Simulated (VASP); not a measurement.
# AlRh (Pm-3m) in VASP: single point with r2SCAN

Aim: the single point of AlRh with r2SCAN.

All numbers are computed with VASP 6.6.1; they aren't measurements. Logs are shortened: lines on timing, memory, paths and dates and some standing lists are left out, and cuts for length are marked.

## Step 1: The cell of the first run

Symmetry: Pm-3m, No. 221, cubic system. Conventional cell: a = 2.978 Å, b = 2.978 Å, c = 2.978 Å, α = 90.00°, β = 90.00°, γ = 90.00°. Within 3.4 Å of Al (site symmetry m-3m) lie 8 Rh at 2.58 Å and 6 Al at 2.98 Å. Rh (site symmetry m-3m) has 8 Al at 2.58 Å and 6 Rh at 2.98 Å within 3.4 Å.

## Step 2: Single point, r2SCAN

The input, POSCAR:

```
AlRh
1.0
    2.9778957657      0.0000000000      0.0000000000
    0.0000000000      2.9778957657      0.0000000000
    0.0000000000      0.0000000000      2.9778957657
Al Rh
1 1
Direct
    0.0000000000      0.0000000000      0.0000000000
    0.5000000000      0.5000000000      0.5000000000
```

The input, INCAR.step1:

```
ALGO     = Normal         # electronic algorithm
EDIFF    = 1E-5           # SCF threshold, eV
ENCUT    = 550            # plane-wave cutoff, eV
GGA      = PE             # functional
GGA_COMPAT= F            
ISMEAR   = 0              # smearing method
LASPH    = T              # aspherical terms in the spheres
LCHARG   = F              # write CHGCAR
LREAL    = F              # projectors in reciprocal space
LWAVE    = T              # write WAVECAR
NBANDS   = 16             # bands
NELM     = 120            # most SCF steps
PREC     = Accurate       # precision mode
SIGMA    = 0.1            # smearing width, eV
```

The input, INCAR.step2:

```
ALGO     = Normal         # electronic algorithm
EDIFF    = 1E-6           # SCF threshold, eV
ENCUT    = 550            # plane-wave cutoff, eV
GGA_COMPAT= F            
ISIF     = 2              # what is computed and relaxed
ISMEAR   = 0              # smearing method
ISTART   = 1            
LASPH    = T              # aspherical terms in the spheres
LCHARG   = T              # write CHGCAR
LELF     = T              # ELF
LMIXTAU  = T            
LREAL    = F              # projectors in reciprocal space
LVHAR    = T            
LWAVE    = F              # write WAVECAR
METAGGA  = R2SCAN         # meta-GGA
NBANDS   = 16             # bands
NELM     = 120            # most SCF steps
PREC     = Accurate       # precision mode
SIGMA    = 0.1            # smearing width, eV
```

The input, KPOINTS:

```
k-points
0
Gamma
  18 18 18
```

Potentials or basis: VASP PAW PBE potentials, release 64 (Al, Rh_pv).

Started as:

```bash
cat potpaw_PBE.64/Al/POTCAR potpaw_PBE.64/Rh_pv/POTCAR > POTCAR
cp INCAR.step1 INCAR
mpirun -np 1 vasp_std > vasp.out
cp INCAR.step2 INCAR
mpirun -np 1 vasp_std > vasp.out
```

OUTCAR:

```text
EDIFF = 1E-6
   ENCUT = 550
   ISIF = 2
   ISMEAR = 0
   ISTART = 1
   LASPH = T
   LREAL = F
   METAGGA = R2SCAN
   NELM = 120
   PREC = Accurate

 ion  position               nearest neighbor table
   1  0.000  0.000  0.000-   2 2.58   2 2.58   2 2.58   2 2.58   2 2.58   2 2.58   2 2.58   2 2.58

   2  0.500  0.500  0.500-   1 2.58   1 2.58   1 2.58   1 2.58   1 2.58   1 2.58   1 2.58   1 2.58

  LATTYP: Found a simple cubic cell.
 ALAT       =     2.9778957657

  Lattice vectors:

 A1 = (   2.9778957657,   0.0000000000,   0.0000000000)
 A2 = (   0.0000000000,   2.9778957657,   0.0000000000)
 A3 = (   0.0000000000,   0.0000000000,   2.9778957657)

Analysis of symmetry for initial positions (statically):
=====================================================================
 Subroutine PRICEL returns:
 Original cell was already a primitive cell.

 Routine SETGRP: Setting up the symmetry group for a
 simple cubic supercell.

 Subroutine GETGRP returns: Found 48 space group operations
 (whereof 48 operations were pure point group operations)
 out of a pool of 48 trial point group operations.

The static configuration has the point symmetry O_h .

Analysis of symmetry for dynamics (positions and initial velocities):
=====================================================================
 Subroutine PRICEL returns:
 Original cell was already a primitive cell.

 Routine SETGRP: Setting up the symmetry group for a
 simple cubic supercell.

 Subroutine GETGRP returns: Found 48 space group operations
 (whereof 48 operations were pure point group operations)
 out of a pool of 48 trial point group operations.

The dynamic configuration has the point symmetry O_h .

 Subroutine INISYM returns: Found 48 space group operations
 (whereof 48 operations are pure point group operations),
 and found     1 'primitive' translations

----------------------------------------------------------------------------------------

                                     Primitive cell

  volume of cell :      26.4076

  direct lattice vectors                    reciprocal lattice vectors
     2.977895766  0.000000000  0.000000000     0.335807590  0.000000000  0.000000000
     0.000000000  2.977895766  0.000000000     0.000000000  0.335807590  0.000000000
     0.000000000  0.000000000  2.977895766     0.000000000  0.000000000  0.335807590

  length of vectors
     2.977895766  2.977895766  2.977895766     0.335807590  0.335807590  0.335807590

  position of ions in fractional coordinates (direct lattice)
     0.000000000  0.000000000  0.000000000
     0.500000000  0.500000000  0.500000000

  ion indices of the primitive-cell ions
   primitive index   ion index
                 1           1
                 2           2

----------------------------------------------------------------------------------------

 KPOINTS: k-points

Automatic generation of k-mesh.
 Grid dimensions read from file:
 generate k-points for:   18   18   18

 Generating k-lattice:

  Cartesian coordinates                     Fractional coordinates (reciprocal lattice)
     0.018655977  0.000000000  0.000000000     0.055555556  0.000000000  0.000000000
     0.000000000  0.018655977  0.000000000     0.000000000  0.055555556  0.000000000
     0.000000000  0.000000000  0.018655977     0.000000000  0.000000000  0.055555556

  Length of vectors
     0.018655977  0.018655977  0.018655977

  Shift w.r.t. Gamma in fractional coordinates (k-lattice)
     0.000000000  0.000000000  0.000000000

 Subroutine IBZKPT returns following result:
 ===========================================

 Found    220 irreducible k-points:

 Following reciprocal coordinates:
            Coordinates               Weight
  0.000000  0.000000  0.000000      1.000000
  0.055556  0.000000  0.000000      6.000000
  0.111111  0.000000  0.000000      6.000000
  0.166667  0.000000  0.000000      6.000000
  0.222222  0.000000  0.000000      6.000000
  0.277778  0.000000  0.000000      6.000000
[... 16 lines left out ...]
  0.277778  0.111111  0.000000     24.000000
  0.333333  0.111111  0.000000     24.000000
 [... further k-points ...]
   k-points           NKPTS =    220   k-points in BZ     NKDIM =    220   number of bands    NBANDS=     16
   number of dos      NEDOS =    301   number of ions     NIONS =      2
   total plane-waves  NPLWV =  13824
   dimension x,y,z NGX =    24 NGY =   24 NGZ =   24
   dimension x,y,z NGXF=    48 NGYF=   48 NGZF=   48
   ions per type =               1   1
   NGX,Y,Z   is equivalent  to a cutoff of  13.40, 13.40, 13.40 a.u.
   NGXF,Y,Z  is equivalent  to a cutoff of  26.80, 26.80, 26.80 a.u.
 SYSTEM =  unknown system
   PREC   = accura    normal or accurate (medium, high low for compatibility)
   ISTART =      1    job   : 0-new  1-cont  2-samecut
   ICHARG =      0    charge: 1-file 2-atom 10-const
   ISPIN  =      1    spin polarized calculation?
   LNONCOLLINEAR =      F non collinear calculations
   LSORBIT =      F    spin-orbit coupling
   LASPH  =      T    aspherical Exc in radial PAW
   ENCUT  =  550.0 eV  40.42 Ry    6.36 a.u.   5.69  5.69  5.69*2*pi/ulx,y,z
   NELM   =    120;   NELMIN=  2; NELMDL=  0     # of ELM steps
   EDIFF  = 0.1E-05   stopping-criterion for ELM
   LREAL  =      F    real-space projection
   EDIFFG = 0.1E-04   stopping-criterion for IOM
   NSW    =      0    number of steps for IOM
   IBRION =     -1    ionic relax: 0-MD 1-quasi-New 2-CG
   NFREE  =      0    steps in history (QN), initial steepest desc. (CG)
   ISIF   =      2    stress and relaxation
   ISYM   =      2    0-nonsym 1-usesym 2-fastsym
   POTIM  = 0.5000    time-step for ionic-motion
   TEBEG  =    0.0;   TEEND  =   0.0 temperature during run
   PSTRESS=    0.0 pullay stress
   NELECT =      18.0000    total number of electrons
   NUPDOWN=      -1.0000    fix difference up-down
   EMIN   =  10.00;   EMAX   =-10.00  energy-range for DOS
   EFERMI =   0.00;   METHOD = LEGACY
   ISMEAR =     0;   SIGMA  =   0.10  broadening in eV -4-tet -1-fermi 0-gaus
   EFERMI_NEDOS =   21; number of points for ismear=-14 and -15
   IALGO  =     38    algorithm
   IMIX   =      4    mixing-type and parameters
     AMIX     =   0.40;   BMIX     =  1.00
     AMIX_MAG =   1.60;   BMIX_MAG =  1.00
  volume/ion in A,a.u.               =      13.20        89.10
  Fermi-wavevector in a.u.,A,eV,Ry     =   1.440753  2.722628 28.242551  2.075769
  Thomas-Fermi vector in A             =   2.559462
   LORBIT       =      0    0 simple, 1 ext, 2 COOP (PROOUT), +10 PAW based schemes
   METAGGA = R2SCAN    functional components
   LHFCALC =     F    Hartree Fock is set to
   AEXX    =    0.0000 exact exchange contribution
   IVDW    =     0    specifies the selected vdW correction
   LEPSILON=     F    determine dielectric tensor
   LRPA    =     F    only Hartree local field effects (RPA)
 non-spin polarized calculation
 Gauss-broadening in eV      SIGMA  =   0.10
  energy-cutoff  :      550.00
  volume of cell :       26.41
 maximum number of plane-waves:       804
 NGX is ok and might be reduce to    24
   NGX = 11   NGY = 11   NGZ = 11

 number of electron      17.9999996 magnetization

 Free energy of the ion-electron system (eV)
  ---------------------------------------------------
  ext. energy  EPLUGINS =         0.00000000
  ---------------------------------------------------
  free energy    TOTEN  =       -33.22194275 eV

  energy without entropy =      -33.21955365  energy(sigma->0) =      -33.22074820

 E-fermi :  11.6288     XC(G=0): -13.6878

 val. band max:       11.6270740433   @ k =   0.5000   0.3333   0.0556
 cond. band min:      11.6559579046   @ k =   0.4444   0.4444   0.2778
 fundamental gap:      0.0288838612
 Fermi energy:        11.6287682272

 k-point     1 :       0.0000    0.0000    0.0000
  band No.  band energies     occupation
      1     -36.6590      2.00000
      2     -36.6590      2.00000
      3     -36.6590      2.00000
      4       0.1669      2.00000
      5       6.3888      2.00000
      6       6.3888      2.00000
[... 8 lines left out ...]
     15      26.7187      0.00000
     16      29.5371      0.00000

 k-point     2 :       0.0556    0.0000    0.0000
  band No.  band energies     occupation
      1     -36.6640      2.00000
      2     -36.6586      2.00000
      3     -36.6586      2.00000
      4       0.2290      2.00000
      5       6.4090      2.00000
      6       6.4098      2.00000
[... 8 lines left out ...]
     15      26.9088      0.00000
     16      29.5374      0.00000

 k-point     3 :       0.1111    0.0000    0.0000
  band No.  band energies     occupation
      1     -36.6784      2.00000
      2     -36.6574      2.00000
      3     -36.6574      2.00000
      4       0.4138      2.00000
      5       6.4639      2.00000
      6       6.4679      2.00000
[... 8 lines left out ...]
     15      27.4997      0.00000
     16      29.5381      0.00000

 k-point     4 :       0.1667    0.0000    0.0000
  band No.  band energies     occupation
      1     -36.7004      2.00000
      2     -36.6556      2.00000
      3     -36.6556      2.00000
      4       0.7165      2.00000
      5       6.5239      2.00000
      6       6.5604      2.00000
[... 8 lines left out ...]
     15      28.5033      0.00000
     16      29.5218      0.00000

 k-point     5 :       0.2222    0.0000    0.0000
  band No.  band energies     occupation
      1     -36.7273      2.00000
      2     -36.6533      2.00000
      3     -36.6533      2.00000
      4       1.1295      2.00000
      5       6.5414      2.00000
      6       6.6780      2.00000
[... 8 lines left out ...]
     15      28.4068      0.00000
     16      28.4068      0.00000

 k-point     6 :       0.2778    0.0000    0.0000
  band No.  band energies     occupation
      1     -36.7558      2.00000
      2     -36.6509      2.00000
      3     -36.6509      2.00000
      4       1.6422      2.00000
      5       6.4501      2.00000
      6       6.8086      2.00000
[... 8 lines left out ...]
     15      27.2881      0.00000
     16      27.2881      0.00000
[... 267 lines left out ...]
 k-point    21 :       0.1667    0.1111    0.0000
  band No.  band energies     occupation
      1     -36.6987      2.00000
      2     -36.6747      2.00000
      3     -36.6539      2.00000
      4       0.9535      2.00000
      5       6.5992      2.00000
      6       6.6556      2.00000
[... 8 lines left out ...]
     15      28.3214      0.00000
     16      28.9793      0.00000

 k-point    22 :       0.2222    0.1111    0.0000
  band No.  band energies     occupation
      1     -36.7254      2.00000
      2     -36.6724      2.00000
      3     -36.6517      2.00000
      4       1.3579      2.00000
      5       6.6218      2.00000
      6       6.7712      2.00000
[... 8 lines left out ...]
     15      27.2768      0.00000
     16      28.3954      0.00000

 k-point    23 :       0.2778    0.1111    0.0000
  band No.  band energies     occupation
      1     -36.7538      2.00000
      2     -36.6698      2.00000
      3     -36.6492      2.00000
      4       1.8588      2.00000
      5       6.5192      2.00000
      6       6.9016      2.00000
[... 8 lines left out ...]
     15      26.1930      0.00000
     16      27.2592      0.00000

 k-point    24 :       0.3333    0.1111    0.0000
  band No.  band energies     occupation
      1     -36.7804      2.00000
      2     -36.6674      2.00000
      3     -36.6470      2.00000
      4       2.4420      2.00000
      5       6.2323      2.00000
      6       7.0345      2.00000
[... 8 lines left out ...]
     15      25.6551      0.00000
     16      26.1739      0.00000

 [... further k-points ...]

------------------------ aborting loop because EDIFF is reached ----------------------------------------

  FORCE on cell =-STRESS in cart. coord.  units (eV):
  Direction    XX          YY          ZZ          XY          YZ          ZX
  --------------------------------------------------------------------------------------
  -------------------------------------------------------------------------------------
  Total       -0.0013940     -0.0013940     -0.0013940      0.0000000      0.0000000     -0.0000000
  in kB       -0.0845737     -0.0845737     -0.0845737      0.0000000      0.0000000     -0.0000000
  external PRESSURE =      -0.0845737 kB  Pullay stress =       0.0000000 kB

 VOLUME and BASIS-vectors are now :
 -----------------------------------------------------------------------------
  energy-cutoff  :      550.00
  volume of cell :       26.41
      direct lattice vectors                 reciprocal lattice vectors
     2.977895766  0.000000000  0.000000000     0.335807590  0.000000000  0.000000000
     0.000000000  2.977895766  0.000000000     0.000000000  0.335807590  0.000000000
     0.000000000  0.000000000  2.977895766     0.000000000  0.000000000  0.335807590

 POSITION                                       TOTAL-FORCE (eV/Angst)
 -----------------------------------------------------------------------------------
      0.00000      0.00000      0.00000         0.000000      0.000000      0.000000
      1.48895      1.48895      1.48895         0.000000      0.000000      0.000000
 -----------------------------------------------------------------------------------
    total drift:                                0.000000     -0.000000     -0.000000

  FREE ENERGIE OF THE ION-ELECTRON SYSTEM (eV)
  ---------------------------------------------------
  free  energy   TOTEN  =       -33.2219427481 eV

  energy  without entropy=      -33.2195536527  energy(sigma->0) =      -33.22074820
```

Run time: 2.6 min. Hardware: 1 thread of Intel Xeon (Emerald Rapids), shared host; peak memory 0.22 GiB.

Results:

```
Free energy            : -33.2219 eV
Pressure               : 0.0 GPa
Band gap on the k mesh : zero (bands 9 and 10 overlap by 2.96 eV)
```

Caveat: the PAW data sets were made with another functional, which shifts forces and pressure a little.

The gap in the log of VASP goes by the Fermi energy; the results here count the filled bands.